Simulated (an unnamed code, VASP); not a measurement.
## Cross-check of AlAs between VASP and the unnamed code

One calculation is typed for both programs; each brings its own data sets. How far apart do they land? The cell is taken from a series of runs on this material, whose earlier steps may have relaxed, scaled, displaced or heated it; both programs get it as it stands.

Main program and level: unnamed code; plane waves, with VASP 6.6.1 beside it; PBE.

**1. The starting structure**

The structure is orthorhombic, space group Imm2 (No. 44). Conventional cell: a = 4.050 Å, b = 4.091 Å, c = 5.702 Å, α = 90.00°, β = 90.00°, γ = 90.00°. Al has 4 As at 2.48 to 2.49 Å nearest. As has 4 Al at 2.48 to 2.49 Å nearest. Farther neighbours are not listed.

**2. VASP: zone-centre phonons, PBE**

Second derivatives magnify differences that forces hide, and they need a tight electronic threshold.

Lines of VASP's logs that name or quote its potential files are left out.

The input, INCAR:

```
SYSTEM = AlAs
PREC = Accurate
ENCUT = 500
EDIFF = 1E-08
NELM = 120
ISMEAR = 0
SIGMA = 0.01
LREAL = .FALSE.
ALGO = Normal
GGA = PE
NBANDS = 10
LORBIT = 11
LWAVE = .FALSE.
LCHARG = .FALSE.
ISIF = 2
IBRION = 8
LASPH = .TRUE.
GGA_COMPAT = .FALSE.
EFERMI = MIDGAP
KPAR = 2
```

The input, POSCAR:

```
AlAs
1.0
    0.0145603998      2.8780990741      2.8508112115
    2.8780990741      0.0145603998      2.8508112115
    2.8926594739      2.8926594739      0.0000000000
Al As
1 1
Direct
    0.9992924227      0.9992924227      0.0007075773
    0.7507075773      0.7507075773      0.7492924227
```

The input, KPOINTS:

```
Automatic mesh
0
Gamma
12 12 12
0 0 0
```

PAW data sets: Al and As (PBE family, release 64).

Run with:

```
> mpirun -np 2 vasp_std
```

Numbers of over 12 decimals in the logs are rounded to 6 here.

The program printed:

```text
[banner, memory and clock lines left out]
running    2 mpi-ranks, on    1 nodes
 distrk:  each k-point on    1 cores,    2 groups
 distr:  one band on    1 cores,    1 groups

 POSCAR found type information on POSCAR AlAs
 POSCAR found :  2 types and       2 ions
 LDA part: xc-table for (Slater+PW92), standard interpolation
 POSCAR, INCAR and KPOINTS ok, starting setup
 FFT: planning ... GRIDC
 FFT: planning ... GRID_SOFT
 FFT: planning ... GRID
 WAVECAR not read
 entering main loop
       N       E                     dE             d eps       ncg     rms          rms(c)
DAV:   1     0.135834450621E+02    0.13583E+02   -0.29155E+03  5656   0.578E+02
DAV:   2    -0.867268208576E+01   -0.22256E+02   -0.21269E+02  7302   0.874E+01
DAV:   3    -0.959460431389E+01   -0.92192E+00   -0.92042E+00  6992   0.186E+01
DAV:   4    -0.960166297543E+01   -0.70587E-02   -0.70581E-02  6580   0.190E+00
DAV:   5    -0.960178648935E+01   -0.12351E-03   -0.12351E-03  6734   0.244E-01    0.311E+00
DAV:   6    -0.941728884562E+01    0.18450E+00   -0.36010E-01  5952   0.230E+00    0.179E+00
DAV:   7    -0.938751461829E+01    0.29774E-01   -0.16381E-01  6544   0.169E+00    0.668E-01
DAV:   8    -0.938810159510E+01   -0.58698E-03   -0.11293E-02  5966   0.528E-01    0.110E-01
DAV:   9    -0.938822422621E+01   -0.12263E-03   -0.41656E-04  6692   0.125E-01    0.643E-02
DAV:  10    -0.938837016088E+01   -0.14593E-03   -0.21869E-04  6204   0.845E-02    0.941E-03
DAV:  11    -0.938837174754E+01   -0.15867E-05   -0.24974E-05  6866   0.209E-02    0.667E-03
DAV:  12    -0.938837176152E+01   -0.13981E-07   -0.16116E-06  6236   0.735E-03    0.279E-03
DAV:  13    -0.938837189467E+01   -0.13315E-06   -0.61341E-07  6274   0.361E-03    0.144E-03
DAV:  14    -0.938837188885E+01    0.58199E-08   -0.27074E-08  6420   0.910E-04
   1 F= -.93883719E+01 E0= -.93883719E+01  d E =0.000000E+00
 Linear response reoptimize wavefunctions to high precision
DAV:   1    -0.938837189696E+01   -0.81047E-08   -0.39631E-09  6564   0.297E-04
DAV:   2    -0.938837189696E+01   -0.28990E-11   -0.45678E-11  3110   0.517E-05
 Linear response DOF=           4
 Linear response progress:
  Degree of freedom:   1/  4
       N       E                     dE             d eps       ncg     rms          rms(c)
RMM:   1    -0.710727583216E-02   -0.71073E-02    0.11172E-03 43160   0.542E-01
RMM:   2    -0.593602362415E-02    0.11713E-02   -0.53365E-04 26843   0.140E-01    0.452E-02
RMM:   3    -0.586555379407E-02    0.70470E-04   -0.25521E-05 28643   0.313E-02    0.286E-02
RMM:   4    -0.580092919011E-02    0.64625E-04   -0.19322E-05 27231   0.306E-02    0.209E-03
RMM:   5    -0.579082707711E-02    0.10102E-04   -0.76929E-07 29547   0.385E-03    0.101E-03
RMM:   6    -0.578520259612E-02    0.56245E-05   -0.88350E-08 28856   0.168E-03    0.357E-04
RMM:   7    -0.578462938111E-02    0.57322E-06   -0.18208E-08 29484   0.526E-04    0.108E-04
RMM:   8    -0.578455265265E-02    0.76728E-07    0.47163E-09 29811   0.162E-04    0.281E-05
RMM:   9    -0.578453824420E-02    0.14408E-07    0.14292E-08 30155   0.474E-05    0.680E-06
RMM:  10    -0.578452447069E-02    0.13774E-07    0.13370E-08 30680   0.148E-05    0.149E-06
RMM:  11    -0.578452801577E-02   -0.35451E-08    0.13509E-08 32518   0.559E-06    0.800E-07
 first order change of Fermi-energy   0.70499E-05
 force on displaced ion       1 direction 1 :  -8.679   0.077   0.000
 Linear response progress:
  Degree of freedom:   2/  4
       N       E                     dE             d eps       ncg     rms          rms(c)
RMM:   1    -0.696444526026E-02   -0.69644E-02    0.14995E-03 13432   0.536E-01
RMM:   2    -0.590037392030E-02    0.10641E-02   -0.50086E-04  8671   0.138E-01    0.450E-02
RMM:   3    -0.582725540345E-02    0.73119E-04   -0.18469E-05  9171   0.312E-02    0.286E-02
RMM:   4    -0.575770473921E-02    0.69551E-04   -0.17836E-05  8766   0.310E-02    0.203E-03
RMM:   5    -0.574802814339E-02    0.96766E-05   -0.48782E-07  9438   0.377E-03    0.103E-03
RMM:   6    -0.574244239933E-02    0.55857E-05   -0.10233E-07  9226   0.168E-03    0.359E-04
RMM:   7    -0.574186076928E-02    0.58163E-06   -0.14063E-08  9414   0.512E-04    0.120E-04
RMM:   8    -0.574180311086E-02    0.57658E-07   -0.23073E-09  9422   0.180E-04    0.254E-05
RMM:   9    -0.574178281500E-02    0.20296E-07    0.33996E-10  9700   0.451E-05    0.887E-06
RMM:  10    -0.574177481234E-02    0.80027E-08   -0.15420E-09  9731   0.161E-05    0.127E-06
 first order change of Fermi-energy   0.18715E+00
 force on displaced ion       1 direction 3 :  -0.000  -0.000  -8.643
 Linear response progress:
  Degree of freedom:   3/  4
       N       E                     dE             d eps       ncg     rms          rms(c)
RMM:   1    -0.447352821103E-01   -0.44735E-01    0.87632E-02 40403   0.116E+00
RMM:   2    -0.448170229395E-01   -0.81741E-04   -0.85986E-04 27680   0.194E-01    0.834E-02
RMM:   3    -0.450138387941E-01   -0.19682E-03   -0.59479E-05 28648   0.406E-02    0.485E-02
RMM:   4    -0.454586356329E-01   -0.44480E-03   -0.51330E-05 28203   0.381E-02    0.607E-03
RMM:   5    -0.454550134248E-01    0.36222E-05   -0.17733E-06 29582   0.756E-03    0.219E-03
RMM:   6    -0.454478082267E-01    0.72052E-05   -0.18000E-08 30532   0.109E-03    0.128E-03
RMM:   7    -0.454440736680E-01    0.37346E-05   -0.19775E-08 29156   0.903E-04    0.843E-05
RMM:   8    -0.454442003873E-01   -0.12672E-06    0.67706E-09 30632   0.178E-04    0.606E-05
RMM:   9    -0.454443969232E-01   -0.19654E-06    0.10469E-08 29949   0.778E-05    0.934E-06
RMM:  10    -0.454444203700E-01   -0.23447E-07    0.13834E-08 32120   0.162E-05    0.531E-06
RMM:  11    -0.454444294160E-01   -0.90460E-08    0.14470E-08 30541   0.965E-06    0.844E-07
 first order change of Fermi-energy   0.53562E-04
 force on displaced ion       2 direction 1 :  -8.676   0.077   0.000
 Linear response progress:
  Degree of freedom:   4/  4
       N       E                     dE             d eps       ncg     rms          rms(c)
RMM:   1    -0.446629074924E-01   -0.44663E-01    0.86686E-02 12745   0.116E+00
RMM:   2    -0.447695101254E-01   -0.10660E-03   -0.84519E-04  8910   0.192E-01    0.826E-02
RMM:   3    -0.449623327665E-01   -0.19282E-03   -0.55236E-05  9207   0.399E-02    0.481E-02
RMM:   4    -0.454007421252E-01   -0.43841E-03   -0.48584E-05  9029   0.376E-02    0.596E-03
RMM:   5    -0.453970838501E-01    0.36583E-05   -0.16908E-06  9461   0.735E-03    0.215E-03
RMM:   6    -0.453898852388E-01    0.71986E-05   -0.38974E-08  9756   0.107E-03    0.124E-03
RMM:   7    -0.453863318041E-01    0.35534E-05   -0.18556E-08  9316   0.892E-04    0.911E-05
RMM:   8    -0.453864126018E-01   -0.80798E-07   -0.25320E-09  9756   0.185E-04    0.589E-05
RMM:   9    -0.453865359151E-01   -0.12331E-06   -0.13693E-09  9650   0.672E-05    0.193E-05
RMM:  10    -0.453866094351E-01   -0.73520E-07    0.10676E-10  9960   0.232E-05    0.401E-06
RMM:  11    -0.453866149620E-01   -0.55270E-08    0.58787E-10 10219   0.876E-06    0.262E-06
 first order change of Fermi-energy  -0.18661E+00
 force on displaced ion       2 direction 3 :  -0.000  -0.000  -8.639
 Linear response finished
```

From OUTCAR (step 2):

```text
ion  position               nearest neighbor table
   1  0.999  0.999  0.001-   2 2.48   2 2.48   2 2.49   2 2.49
   2  0.751  0.751  0.749-   1 2.48   1 2.48   1 2.49   1 2.49

  LATTYP: Found a body centered orthorhombic cell.
 ALAT       =     4.0496552296
 B/A-ratio  =     1.0101695150
 C/A-ratio  =     1.4079278605

 Subroutine GETGRP returns: Found  4 space group operations
 (whereof  4 operations were pure point group operations)

The static configuration has the point symmetry C_2v.

 Found    280 irreducible k-points:

   k-points           NKPTS =    280   k-points in BZ     NKDIM =    280   number of bands    NBANDS=     10

   dimension x,y,z NGX =    30 NGY =   30 NGZ =   30
   dimension x,y,z NGXF=    60 NGYF=   60 NGZF=   60

   ENCUT  =  500.0 eV  36.75 Ry    6.06 a.u.   7.39  7.39  7.46*2*pi/ulx,y,z

   NELECT =       8.0000    total number of electrons

 k-points in reciprocal lattice and weights: Automatic mesh
   0.00000000  0.00000000  0.00000000       0.001
   0.08333333 -0.00000000  0.00000000       0.002
   0.16666667 -0.00000000  0.00000000       0.002
   0.25000000  0.00000000  0.00000000       0.002
   0.33333333 -0.00000000  0.00000000       0.002
   0.41666667  0.00000000  0.00000000       0.002
   0.50000000  0.00000000  0.00000000       0.001
   0.08333333  0.08333333  0.00000000       0.001
   0.16666667  0.08333333  0.00000000       0.002
[...]
0.25000000  0.25000000  0.50000000       0.001
  -0.25000000  0.25000000  0.50000000       0.001

 average (electrostatic) potential at core
       1 -76.5830       2 -49.9269

  Total       -0.1025759     -0.1025759      0.0469572     -0.1514541      0.0000000      0.0000000
  in kB       -3.4798226     -3.4798226      1.5929942     -5.1379835      0.0000000      0.0000000
  external PRESSURE =      -1.7888837 kB  Pullay stress =       0.0000000 kB

  energy-cutoff  :      500.00
  volume of cell :       47.23
      direct lattice vectors                 reciprocal lattice vectors
     0.014560400  2.878099074  2.850811211    -0.174609131  0.174609131  0.175388675
     2.878099074  0.014560400  2.850811211     0.174609131 -0.174609131  0.175388675
     2.892659474  2.892659474  0.000000000     0.172851317  0.172851317 -0.175388675

 POSITION                                       TOTAL-FORCE (eV/Angst)
 -----------------------------------------------------------------------------------
      2.89266      2.89266      5.69759        -0.000000     -0.000000     -0.001114
      4.33899      4.33899      4.28025         0.000000      0.000000      0.001114
 -----------------------------------------------------------------------------------
    total drift:                                0.000000      0.000000      0.000012

 Eigenvectors and eigenvalues of the dynamical matrix
 ----------------------------------------------------

   1 f  =   10.385948 THz    65.256834 2PiTHz  346.437927 cm-1    42.952809 meV
             X         Y         Z           dx          dy          dz
      2.892659  2.892659  5.697588    -0.606336    0.606336    0.000000
      4.338989  4.338989  4.280251     0.363808   -0.363808   -0.000000

   2 f  =   10.318529 THz    64.833228 2PiTHz  344.189069 cm-1    42.673987 meV
             X         Y         Z           dx          dy          dz
      2.892659  2.892659  5.697588     0.000000    0.000000    0.857510
      4.338989  4.338989  4.280251    -0.000000   -0.000000   -0.514468

   3 f  =   10.294548 THz    64.682555 2PiTHz  343.389173 cm-1    42.574812 meV
             X         Y         Z           dx          dy          dz
      2.892659  2.892659  5.697588     0.606347    0.606347   -0.000000
      4.338989  4.338989  4.280251    -0.363791   -0.363791    0.000000

   4 f/i=    0.000696 THz     0.004373 2PiTHz    0.023215 cm-1     0.002878 meV
             X         Y         Z           dx          dy          dz
      2.892659  2.892659  5.697588     0.363808   -0.363808   -0.000000
      4.338989  4.338989  4.280251     0.606336   -0.606336   -0.000000

   5 f/i=    0.000982 THz     0.006168 2PiTHz    0.032745 cm-1     0.004060 meV
             X         Y         Z           dx          dy          dz
      2.892659  2.892659  5.697588     0.363791    0.363791    0.000000
      4.338989  4.338989  4.280251     0.606347    0.606347    0.000000

   6 f/i=    0.001102 THz     0.006927 2PiTHz    0.036772 cm-1     0.004559 meV
             X         Y         Z           dx          dy          dz
      2.892659  2.892659  5.697588     0.000000    0.000000   -0.514468
      4.338989  4.338989  4.280251     0.000000    0.000000   -0.857510

 ELASTIC MODULI CONTR FROM IONIC RELAXATION (kBar)
 Direction    XX          YY          ZZ          XY          YZ          ZX
 --------------------------------------------------------------------------------
 XX          -0.1177     -0.1177     -0.2139      4.6547      0.0000     -0.0000
 YY          -0.1177     -0.1177     -0.2139      4.6547     -0.0000      0.0000
 ZZ          -0.2139     -0.2139     -0.3889      8.4616     -0.0000      0.0000
 XY           4.6547      4.6547      8.4616   -184.0958     -0.0000     -0.0000
 YZ           0.0000     -0.0000     -0.0000     -0.0000   -183.3687      9.7206
 ZX          -0.0000      0.0000      0.0000     -0.0000      9.7206   -176.1667
 --------------------------------------------------------------------------------
```

**3. The unnamed code: zone-centre phonons, PBE**

The unnamed code runs on its PAW soft_1 files.

The same cell, functional and mesh now go to the unnamed code, which takes its cutoff from its data sets.

The input, input.yaml:

```yaml
crystal:
  lattice:
    - [0.0145603998, 2.8780990741, 2.8508112115]
    - [2.8780990741, 0.0145603998, 2.8508112115]
    - [2.8926594739, 2.8926594739, 0.0]
  atoms:
    - { symbol: Al, position: [-0.0007075773, -0.0007075773, 0.0007075773] }
    - { symbol: As, position: [0.7507075773, 0.7507075773, 0.7492924227] }
kpoints:
  mp_grid: { grid: [12, 12, 12] }
hamiltonian:
  xc: pbe
  pseudopotentials: { kind: paw, paw: { folder: soft_1 } }
scf:
  occupations: { method: fixed }
output:
  eigenvalues: true
phonons:
  method: dfpt
```

Run with:

```
> dft run input.yaml --threads 4 --pin off --max-ram 10240MiB --backend cpu --events-out ev --progress --plain --runs-dir out
```

The program printed:

```text
zone centre: on kpoints.mp_grid the ground state, and the responses unless they are solved on pairs of k-points, stand on 476 of the mesh's 1728 k-points, reduced under 2 symmetry operations, with k and −k counted as one. Each operation leaves every solved displacement unchanged or reverses it
Engine: dft, aarch64-unknown-linux-gnu
Pseudopotentials: kind: paw
Pseudopotential: Al, paw, valence charge 3, recommended cutoff 420 eV (normal), soft_1/Al.paw
Pseudopotential: As, paw, valence charge 15, recommended cutoff 420 eV (normal), soft_1/As.paw
Functional definition: PBE
  parameter kappa = 0.804
  parameter beta = 0.066725
  exchange = pbe_x(kappa = kappa, mu = beta*pi^2/3)
  correlation = pbe_c(beta = beta)
Crystal: 2 atoms, lattice volume = 47.228 Å³
Basis set: ecut = 420 eV, 933 PW (Γ), exchange–correlation on 60×60×60 points (8 copies of the dense FFT grid, shifted against one another)
Bands: 13, of which v1, the nominal top of the filled ones, is band 9 counted from 1 (8 counted from 0)
Symmetry: 4 space group operations
k-points: 476 of 1728 (irreducible under 2 space group operations, time reversal used)
Non-local potential: Al, projectors of the file, l = 0: 2, l = 1: 2, l = 2: 1
Non-local potential: As, projectors of the file, l = 0: 2, l = 1: 2, l = 2: 3, l = 3: 1
PAW form: soft (Blöchl's): semilocal exchange-correlation on the pseudo side does not see the compensation charge
PAW one-centre angular grid: Al, 110 points (default); XC on 64 Gauss nodes
PAW one-centre angular grid: As, 590 points (default); XC on 64 Gauss nodes
Initial density: superposition of atomic densities (chi_scale 0.1, normalization cell, long waves kept (reshape's long-wave potential 0.00 eV rms))
Initial wavefunctions: pseudopotential atomic-orbital guess
Functional: x = pbe(κ = 0.804, μ = 0.219515), c = pbe(β = 0.066725)
SCF iter   1: F=—  HF=-5394.740884 eV  |F-HF|=—  |Δ(HF+E_count)|=         —  Δρ=3.49e-2  dr2=6.53e-1  ethr=3.10e-3  ⟨swp⟩=4.6  Hψ=31836  notcnv=0  defer=847
preconditioner: auto → none  [insulator: Δε(μ)=1.798 eV  Ē_g=9.880 eV  n_scr=14 (ndim 8)  ℏωp=15.3 eV  f_vac=0.000  ε∞_Penn≈3.4]
SCF iter   2: F=—  HF=-5394.632929 eV  |F-HF|=—  |Δ(HF+E_count)|=   1.08e-1  Δρ=1.61e-2  dr2=9.15e-2  ethr=3.10e-3  ⟨swp⟩=2.1  Hψ=11143  notcnv=0  defer=884
SCF iter   3: F=—  HF=-5394.625515 eV  |F-HF|=—  |Δ(HF+E_count)|=   7.41e-3  Δρ=4.26e-3  dr2=1.00e-2  ethr=5.08e-4  ⟨swp⟩=3.0  Hψ=11481  notcnv=0  defer=895
SCF iter   4: F=—  HF=-5394.622819 eV  |F-HF|=—  |Δ(HF+E_count)|=   2.70e-3  Δρ=7.68e-4  dr2=1.46e-4  ethr=5.58e-5  ⟨swp⟩=2.0  Hψ=11430  notcnv=0  defer=949
SCF iter   5: F=—  HF=-5394.622866 eV  |F-HF|=—  |Δ(HF+E_count)|=   4.69e-5  Δρ=2.01e-4  dr2=7.65e-6  ethr=8.13e-7  ⟨swp⟩=2.3  Hψ=8550  notcnv=0  defer=951
SCF iter   6: F=—  HF=-5394.622873 eV  |F-HF|=—  |Δ(HF+E_count)|=   6.74e-6  Δρ=2.18e-5  dr2=1.19e-7  ethr=4.25e-8  ⟨swp⟩=2.1  Hψ=7710  notcnv=0
SCF iter   7: F=—  HF=-5394.622873 eV  |F-HF|=—  |Δ(HF+E_count)|=   1.41e-7  Δρ=1.79e-6  dr2=1.82e-9  ethr=6.58e-10  ⟨swp⟩=2.0  Hψ=10472  notcnv=0
SCF iter   8: F=-5394.622873 eV  HF=-5394.622873 eV  |F-HF|=6.37e-11  |Δ(HF+E_count)|=   1.86e-9  Δρ=3.84e-7  dr2=9.38e-11  ethr=1.00e-12  ⟨swp⟩=8.3  Hψ=38150  notcnv=0
SCF 1 converged in 8 iterations: F = -5394.622873 eV  dr2 = 9.38e-11
  greatest PAW one-centre occupation: 0.999 electrons in one spin orbital (limit 2), on the As atom at site 1 (counted from 0), in its partial waves of l = 2
DFPT response loops at Γ: preconditioner auto → none (the input reference at scf.mixing.eps_inf says where Resta's filter doesn't serve); β = 0.50; Broyden in place of MSR1
SCF converged after 8 iterations
Free energy (F): -5394.622873 eV
Harris-Foulkes:  -5394.622873 eV  (|F-HF|=6.37e-11)
Internal energy: -5394.622873 eV  (E = F + TS)
E sigma→0 (E₀):  -5394.622873 eV
Fermi energy:    5.712818 eV
--- Per-component energies (eV) ---
  E_band       = -277.964418
  E_kinetic    = 119.804317
  E_local      = -2411.244510  (includes V_loc(G=0)·N_el)
  E_nonlocal   = -383.284186
  E_hartree    = 1307.653452
  E_xc         = -107.816060
  E_vxc        = -102.554857  (∫ρ·V_xc dr)
  E_paw        = -2482.966982  (= ΣΔE_a)
  E_vpaw       = -115.992272  (= ΣTr[D̂ρ^β])
  E_aug_tail   = -0.000006  (compensation charges beyond the density's cutoff)
  E_ewald      = -1436.768898
  E_smearing   = -0.000000  (= −TS)
  E_closure    = 0.000000  (closes the sum)
  Σ components = -5394.622873   (vs F -5394.622873, Δ=0.00e0)
--- Band table (eV; the first three rows and the last of 476) ---
  k-point 0: bands = [... 5 lower, -5.9565, 5.6314, 5.7067, 5.7128, 7.4188, 9.8690, 9.9102, 9.9777]
  k-point 1: bands = [... 5 lower, -5.8922, 4.8652, 5.6183, 5.6321, 7.9908, 9.9709, 10.0335, 10.1062]
  k-point 2: bands = [... 5 lower, -5.7055, 3.5882, 5.4488, 5.4493, 8.3286, 10.3104, 10.3830, 10.6799]
  k-point 475: bands = [... 5 lower, -4.1067, 0.4424, 3.5120, 3.6224, 7.1609, 7.9316, 15.6677, 15.7069]
--- Phonons (Γ-DFPT): 4 representative perturbations + reference, on 476 of 1728 k-points (Σ response iterations 12) ---
  k mesh reduced under 2 symmetry operations, with k and −k counted as one. Each operation leaves every solved displacement unchanged or reverses it
  ASR residual: 1.123e-4 → 0.000e0 eV/Å²; symmetrization residual: 2.090e-6 eV/Å²
  ASR residual per site (eV/Å²): 5.26e-5 1.12e-4
  Γ frequencies (cm⁻¹): 0.00 0.00 0.00 341.99 342.81 345.01
  non-analytic LO–TO correction: not included (Born effective charges unavailable; polar crystals: no LO–TO splitting at Γ)
```

Elapsed: 30 s, on 4 threads of Arm Neoverse V2, shared host; peak memory 1.1 GiB.

**4. Comparison**

Known differences besides the potentials themselves: fixed occupations in the unnamed code, narrow Gaussian smearing in VASP; the data sets hold 18 valence electrons in the unnamed code (on its PAW soft_1 files) and 8 in VASP; the cutoff is 420 eV in the unnamed code and 500 eV in VASP. Total energies have different zeros and are not compared.

The two programs side by side:

```csv
quantity,unnamed code,VASP,difference
optical mode 1 (cm⁻¹),342.0,343.4,-0.41 %
optical mode 2 (cm⁻¹),342.8,344.2,-0.40 %
optical mode 3 (cm⁻¹),345.0,346.4,-0.41 %
```

Modes are paired by rising frequency, not by their patterns, so a pair may set unlike modes beside each other; they are those without the splitting of longitudinal modes.

**5. Outcome**

```json
{
  "r.m.s. difference of the optical zone-centre modes, each program's sorted by frequency (zone-centre phonons, PBE)": "1.4 cm⁻¹"
}
```

The r.m.s. difference of the optical zone-centre modes, each program's sorted by frequency is 1.4 cm⁻¹ (zone-centre phonons, PBE). The data sets hold unlike numbers of valence electrons (18 in the unnamed code and 8 in VASP), so part of the differences may come from the potentials. How closely two codes agree says nothing of how well the functional describes the real material.

[Lines on the potential files, build, host, timing and source positions are cut from VASP's logs without a mark.]

[Logs are printed without paths, hosts, clocks, repeated set-up lines and the standing remarks that a program may print on its own settings, such as how far it seeks lower states.]

[Hosts, paths, dates, database ids (printed as entryN), source tags and the programs' standing remarks are cut or masked in the printed files.]

[VASP runs that did not converge can be left out without a line of their own.]
